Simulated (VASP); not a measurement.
# HfBe2 (P6/mmm) in VASP: settings compared

The runs below take HfBe2 through electric field gradients, with LDA, r2SCAN.

All numbers are computed with VASP 6.6.1; they aren't measurements. Logs are shortened: lines on timing, memory, paths and dates and some standing lists are left out, and cuts for length are marked.

## Step 1: The cell of the first run

It takes space group P6/mmm (No. 191, hexagonal). Conventional cell: a = 3.780 Å, b = 3.780 Å, c = 3.170 Å, α = 90.00°, β = 90.00°, γ = 120.00°. Within 3.6 Å of Hf (site symmetry 6/mmm) lie 12 Be at 2.70 Å and 2 Hf at 3.17 Å. Be (site symmetry -6m2) has 3 Be at 2.18 Å and 6 Hf at 2.70 Å within 2.9 Å.

## Step 2: Electric field gradients, LDA

INCAR reads:

```
SYSTEM = HfBe2
  PREC = Accurate
  ENCUT = 520
  EDIFF = 1E-8
  ISMEAR = -1
  SIGMA = 0.08
  LREAL = .False.
  LASPH = .True.
  NELM = 80
  ALGO = Normal
  ISIF = 2
  LWAVE = .False.
  LCHARG = .False.
  GGA = CA
  LEFG = .True.
  NBANDS = 14
```

KPOINTS reads:

```
Automatic mesh
0
Gamma
  11 11 12
  0 0 0
```

POSCAR reads:

```
HfBe2
1.0
    3.7795013321      0.0000000000      0.0000000000
   -1.8897506660      3.2731441672      0.0000000000
    0.0000000000      0.0000000000      3.1699582000
Hf Be
1 2
Direct
    0.0000000000      0.0000000000      0.0000000000
    0.3333333333      0.6666666667      0.5000000000
    0.6666666667      0.3333333333      0.5000000000
```

Potentials or basis: VASP PAW LDA potentials, release 64 (Hf_pv, Be).

Run with:

```sh
$ cat potpaw_LDA.64/Hf_pv/POTCAR potpaw_LDA.64/Be/POTCAR > POTCAR
$ mpirun -np 1 vasp_std > vasp.out
```

OUTCAR:

```text
SYSTEM = HfBe2
   PREC = Accurate
   ENCUT = 520
   EDIFF = 1E-8
   ISMEAR = -1
   LREAL = .False.
   LASPH = .True.
   NELM = 80
   ISIF = 2
   GGA = CA

 ion  position               nearest neighbor table
   1  0.000  0.000  0.000-   2 2.70   3 2.70   2 2.70   3 2.70   2 2.70   2 2.70   3 2.70   3 2.70
                             3 2.70   3 2.70   2 2.70   2 2.70
   2  0.333  0.667  0.500-   3 2.18   3 2.18   3 2.18   1 2.70   1 2.70   1 2.70   1 2.70   1 2.70
                             1 2.70
   3  0.667  0.333  0.500-   2 2.18   2 2.18   2 2.18   1 2.70   1 2.70   1 2.70   1 2.70   1 2.70
                             1 2.70

  LATTYP: Found a hexagonal cell.
 ALAT       =     3.7795013321
 C/A-ratio  =     0.8387239272

  Lattice vectors:

 A1 = (   3.7795013321,   0.0000000000,   0.0000000000)
 A2 = (  -1.8897506660,   3.2731441672,   0.0000000000)
 A3 = (   0.0000000000,   0.0000000000,   3.1699582000)

Analysis of symmetry for initial positions (statically):
=====================================================================
 Subroutine PRICEL returns:
 Original cell was already a primitive cell.

 Routine SETGRP: Setting up the symmetry group for a
 hexagonal supercell.

 Subroutine GETGRP returns: Found 24 space group operations
 (whereof 24 operations were pure point group operations)
 out of a pool of 24 trial point group operations.

The static configuration has the point symmetry D_6h.

Analysis of symmetry for dynamics (positions and initial velocities):
=====================================================================
 Subroutine PRICEL returns:
 Original cell was already a primitive cell.

 Routine SETGRP: Setting up the symmetry group for a
 hexagonal supercell.

 Subroutine GETGRP returns: Found 24 space group operations
 (whereof 24 operations were pure point group operations)
 out of a pool of 24 trial point group operations.

The dynamic configuration has the point symmetry D_6h.

 Subroutine INISYM returns: Found 24 space group operations
 (whereof 24 operations are pure point group operations),
 and found     1 'primitive' translations

----------------------------------------------------------------------------------------

                                     Primitive cell

  volume of cell :      39.2151

[... 148 lines left out ...]
      3     -25.1358      2.00000
      4      -3.5812      2.00000
      5       3.2989      2.00000
      6       3.2989      2.00000
      7       3.9057      1.99261
      8       8.1565      0.00000
      9       8.8370      0.00000
     10       8.8370      0.00000
     11      10.0661      0.00000
     12      10.0661      0.00000
     13      10.5536      0.00000
     14      12.6633      0.00000
[... 377 lines left out ...]
      1     -25.4731      2.00000
      2     -25.4351      2.00000
      3     -25.1605      2.00000
      4      -2.6164      2.00000
      5       2.2656      2.00000
      6       3.4753      1.99997
      7       4.1830      1.78765
      8       6.1481      0.00000
      9       7.4558      0.00000
     10       8.7803      0.00000
     11       9.7817      0.00000
     12      11.2088      0.00000
     13      12.6801      0.00000
     14      13.7306      0.00000

 [... further k-points ...]

------------------------ aborting loop because EDIFF is reached ----------------------------------------

  FORCE on cell =-STRESS in cart. coord.  units (eV):
  Direction    XX          YY          ZZ          XY          YZ          ZX
  --------------------------------------------------------------------------------------
  -------------------------------------------------------------------------------------
  Total       -1.3487677     -1.3487677     -1.4840918     -0.0000000     -0.0000000      0.0000000
  in kB      -55.1054513    -55.1054513    -60.6342725     -0.0000000     -0.0000000      0.0000000
  external PRESSURE =     -56.9483917 kB  Pullay stress =       0.0000000 kB

 VOLUME and BASIS-vectors are now :
 -----------------------------------------------------------------------------
  energy-cutoff  :      520.00
  volume of cell :       39.22
      direct lattice vectors                 reciprocal lattice vectors
     3.779501332  0.000000000  0.000000000     0.264585169  0.152758319  0.000000000
    -1.889750666  3.273144167  0.000000000     0.000000000  0.305516637  0.000000000
     0.000000000  0.000000000  3.169958200     0.000000000  0.000000000  0.315461573

 POSITION                                       TOTAL-FORCE (eV/Angst)
 -----------------------------------------------------------------------------------
      0.00000      0.00000      0.00000        -0.000000      0.000000      0.000000
     -0.00000      2.18210      1.58498        -0.000000      0.000000      0.000000
      1.88975      1.09105      1.58498         0.000000      0.000000     -0.000000
 -----------------------------------------------------------------------------------
    total drift:                               -0.000000      0.000000      0.000000

  FREE ENERGIE OF THE ION-ELECTRON SYSTEM (eV)
  ---------------------------------------------------
  free  energy   TOTEN  =       -19.5191213364 eV

  energy  without entropy=      -19.4840412550  energy(sigma->0) =      -19.50158130

 Electric field gradients (V/A^2)
---------------------------------------------------------------------
 ion       V_xx      V_yy      V_zz      V_xy      V_xz      V_yz
---------------------------------------------------------------------
   1     112.243   112.244  -224.487     0.001     0.000    -0.000
   2      -2.829    -2.829     5.659     0.000     0.000    -0.000
   3      -2.829    -2.829     5.659     0.000     0.000    -0.000
---------------------------------------------------------------------

 Electric field gradients after diagonalization (V/A^2)
 (convention: |V_zz| > |V_xx| > |V_yy|)
----------------------------------------------------------------------
 ion       V_xx      V_yy      V_zz     asymmetry (V_yy - V_xx)/ V_zz
----------------------------------------------------------------------
   1     112.244   112.243  -224.487       0.000
   2      -2.829    -2.829     5.659       0.000
   3      -2.829    -2.829     5.659       0.000
----------------------------------------------------------------------

           NMR quadrupolar parameters

 Cq : quadrupolar parameter    Cq=e*Q*V_zz/h
 eta: asymmetry parameters     (V_yy - V_xx)/ V_zz
 Q  : nuclear electric quadrupole moment in mb (millibarn)
----------------------------------------------------------------------
 ion       Cq(MHz)       eta       Q (mb)
----------------------------------------------------------------------
   1      -0.543       0.000       1.000
   2       0.014       0.000       1.000
   3       0.014       0.000       1.000
----------------------------------------------------------------------
```

It took 26 s on 1 thread of Intel Xeon Platinum 8488C (Sapphire Rapids), shared host; peak memory 0.18 GiB.

Results:

- Free energy: -19.5191 eV
- Pressure: -5.7 GPa
- Band gap on the k mesh: zero (bands 7 and 8 overlap by 2.67 eV)
- Largest electric field gradient by atom: Hf -224.5; Be +5.7 V/Å²

Stress tensor (GPa, compression positive):
```
-5.51  0.00  0.00
 0.00 -5.51  0.00
 0.00  0.00 -6.06
```

Electric field gradients, principal values (V/Å²):
| atom | least | middle | greatest (by size) |
| --- | --- | --- | --- |
| 1 Hf | 112.243 | 112.244 | -224.487 |
| 2 Be | -2.829 | -2.829 | 5.659 |
| 3 Be | -2.829 | -2.829 | 5.659 |

Caveat: the cell stands under tension; without QUAD_EFG the Cq values of the log hold for a quadrupole moment of 1 mb, not for the nuclei; spin-orbit coupling is left out, which moves the levels of the heavy elements.

## Step 3: Electric field gradients, r2SCAN

POSCAR is that of step 2.

INCAR.step1 reads:

```
SYSTEM = HfBe2
PREC = Accurate
ENCUT = 520
ISMEAR = -1
SIGMA = 0.08
LREAL = .False.
LASPH = .True.
NELM = 100
NBANDS = 14
GGA = PE
ALGO = Normal
EDIFF = 1E-4
LWAVE = .True.
LCHARG = .False.
```

INCAR.step2 reads:

```
SYSTEM = HfBe2
PREC = Accurate
ENCUT = 520
EDIFF = 1E-8
ISMEAR = -1
SIGMA = 0.08
LREAL = .False.
LASPH = .True.
NELM = 100
ALGO = Normal
ISIF = 2
LWAVE = .False.
LCHARG = .False.
METAGGA = R2SCAN
LMIXTAU = .True.
LEFG = .True.
NBANDS = 14
ISTART = 1
```

KPOINTS reads:

```
regular mesh
0
Gamma
  11 11 12
  0 0 0
```

Potentials or basis: VASP PAW PBE potentials, release 64 (Hf_pv, Be).

Run with:

```sh
$ cat potpaw_PBE.64/Hf_pv/POTCAR potpaw_PBE.64/Be/POTCAR > POTCAR
$ cp INCAR.step1 INCAR
$ mpirun -np 1 vasp_std > vasp.out
$ cp INCAR.step2 INCAR
$ mpirun -np 1 vasp_std > vasp.out
```

OUTCAR:

```text
SYSTEM = HfBe2
   PREC = Accurate
   ENCUT = 520
   EDIFF = 1E-8
   ISMEAR = -1
   LREAL = .False.
   LASPH = .True.
   NELM = 100
   ISIF = 2
   METAGGA = R2SCAN
   ISTART = 1

 ion  position               nearest neighbor table
   1  0.000  0.000  0.000-   2 2.70   3 2.70   2 2.70   3 2.70   2 2.70   2 2.70   3 2.70   3 2.70
                             3 2.70   3 2.70   2 2.70   2 2.70
   2  0.333  0.667  0.500-   3 2.18   3 2.18   3 2.18   1 2.70   1 2.70   1 2.70   1 2.70   1 2.70
                             1 2.70
   3  0.667  0.333  0.500-   2 2.18   2 2.18   2 2.18   1 2.70   1 2.70   1 2.70   1 2.70   1 2.70
                             1 2.70

  LATTYP: Found a hexagonal cell.
 ALAT       =     3.7795013321
 C/A-ratio  =     0.8387239272

  Lattice vectors:

 A1 = (   3.7795013321,   0.0000000000,   0.0000000000)
 A2 = (  -1.8897506660,   3.2731441672,   0.0000000000)
 A3 = (   0.0000000000,   0.0000000000,   3.1699582000)

Analysis of symmetry for initial positions (statically):
=====================================================================
[... 610 lines left out ...]
 -----------------------------------------------------------------------------------
      0.00000      0.00000      0.00000         0.000000     -0.000000     -0.000000
     -0.00000      2.18210      1.58498        -0.000000     -0.000000     -0.000000
      1.88975      1.09105      1.58498         0.000000      0.000000      0.000000
 -----------------------------------------------------------------------------------
    total drift:                               -0.000000      0.000000      0.000000

  FREE ENERGIE OF THE ION-ELECTRON SYSTEM (eV)
  ---------------------------------------------------
  free  energy   TOTEN  =       -54.4390049504 eV

  energy  without entropy=      -54.4091829478  energy(sigma->0) =      -54.42409395

 Electric field gradients (V/A^2)
---------------------------------------------------------------------
 ion       V_xx      V_yy      V_zz      V_xy      V_xz      V_yz
---------------------------------------------------------------------
   1     106.261   106.262  -212.523     0.001    -0.000     0.000
   2      -2.613    -2.613     5.227     0.000     0.000     0.000
   3      -2.613    -2.613     5.227     0.000     0.000     0.000
---------------------------------------------------------------------

 Electric field gradients after diagonalization (V/A^2)
 (convention: |V_zz| > |V_xx| > |V_yy|)
----------------------------------------------------------------------
 ion       V_xx      V_yy      V_zz     asymmetry (V_yy - V_xx)/ V_zz
----------------------------------------------------------------------
   1     106.262   106.261  -212.523       0.000
   2      -2.613    -2.613     5.227       0.000
   3      -2.613    -2.613     5.227       0.000
----------------------------------------------------------------------

           NMR quadrupolar parameters

 Cq : quadrupolar parameter    Cq=e*Q*V_zz/h
 eta: asymmetry parameters     (V_yy - V_xx)/ V_zz
 Q  : nuclear electric quadrupole moment in mb (millibarn)
----------------------------------------------------------------------
 ion       Cq(MHz)       eta       Q (mb)
----------------------------------------------------------------------
   1      -0.514       0.000       1.000
   2       0.013       0.000       1.000
   3       0.013       0.000       1.000
----------------------------------------------------------------------
```

OUTCAR.step1:

```text
SYSTEM = HfBe2
   PREC = Accurate
   ENCUT = 520
   ISMEAR = -1
   LREAL = .False.
   LASPH = .True.
[... 635 lines left out ...]
      0.00000      0.00000      0.00000        -0.000000      0.000000      0.000000
     -0.00000      2.18210      1.58498        -0.000000      0.000000      0.000000
      1.88975      1.09105      1.58498         0.000000      0.000000      0.000000
 -----------------------------------------------------------------------------------
    total drift:                               -0.000000      0.000000      0.000000

  FREE ENERGIE OF THE ION-ELECTRON SYSTEM (eV)
  ---------------------------------------------------
  free  energy   TOTEN  =       -17.9797018967 eV

  energy  without entropy=      -17.9460474243  energy(sigma->0) =      -17.96287466
```

OSZICAR.step1:

```text
N       E                     dE             d eps       ncg     rms          rms(c)
DAV:   1     0.211526793443E+02    0.21153E+02   -0.69568E+03  3144   0.896E+02
DAV:   2    -0.186933521026E+02   -0.39846E+02   -0.37634E+02  4038   0.192E+02
DAV:   3    -0.199702591289E+02   -0.12769E+01   -0.12631E+01  4356   0.247E+01
DAV:   4    -0.199819443523E+02   -0.11685E-01   -0.11678E-01  3698   0.291E+00
DAV:   5    -0.199820779820E+02   -0.13363E-03   -0.13362E-03  4412   0.268E-01    0.483E+01
DAV:   6    -0.181365443112E+02    0.18455E+01   -0.25964E+00  3778   0.943E+00    0.346E+01
DAV:   7    -0.180463457658E+02    0.90199E-01   -0.11956E+00  4030   0.672E+00    0.746E+00
DAV:   8    -0.179814282202E+02    0.64918E-01   -0.27830E-01  3574   0.313E+00    0.729E-01
DAV:   9    -0.179797647269E+02    0.16635E-02   -0.15211E-02  3772   0.915E-01    0.366E-01
DAV:  10    -0.179797018967E+02    0.62830E-04   -0.56134E-04  4058   0.152E-01
   1 F= -.17979702E+02 E0= -.17962875E+02  d E =-.336545E-01
```

Run time: 2.4 min. Hardware: 1 thread of Intel Xeon Platinum 8488C (Sapphire Rapids), shared host; peak memory 0.2 GiB.

Results:

| Quantity | Value |
| --- | --- |
| Free energy | -54.4390 eV |
| Pressure | -0.3 GPa |
| Band gap on the k mesh | zero (bands 7 and 8 overlap by 3.09 eV) |
| Largest electric field gradient by atom | Hf -212.5; Be +5.2 V/Å² |

Electric field gradients, principal values (V/Å²):
```csv
atom,least,middle,greatest (by size)
1 Hf,106.261,106.262,-212.523
2 Be,-2.613,-2.613,5.227
3 Be,-2.613,-2.613,5.227
```

Caveat: without QUAD_EFG the Cq values of the log hold for a quadrupole moment of 1 mb, not for the nuclei; the PAW data sets were made with another functional, which shifts forces and pressure a little; spin-orbit coupling is left out, which moves the levels of the heavy elements.
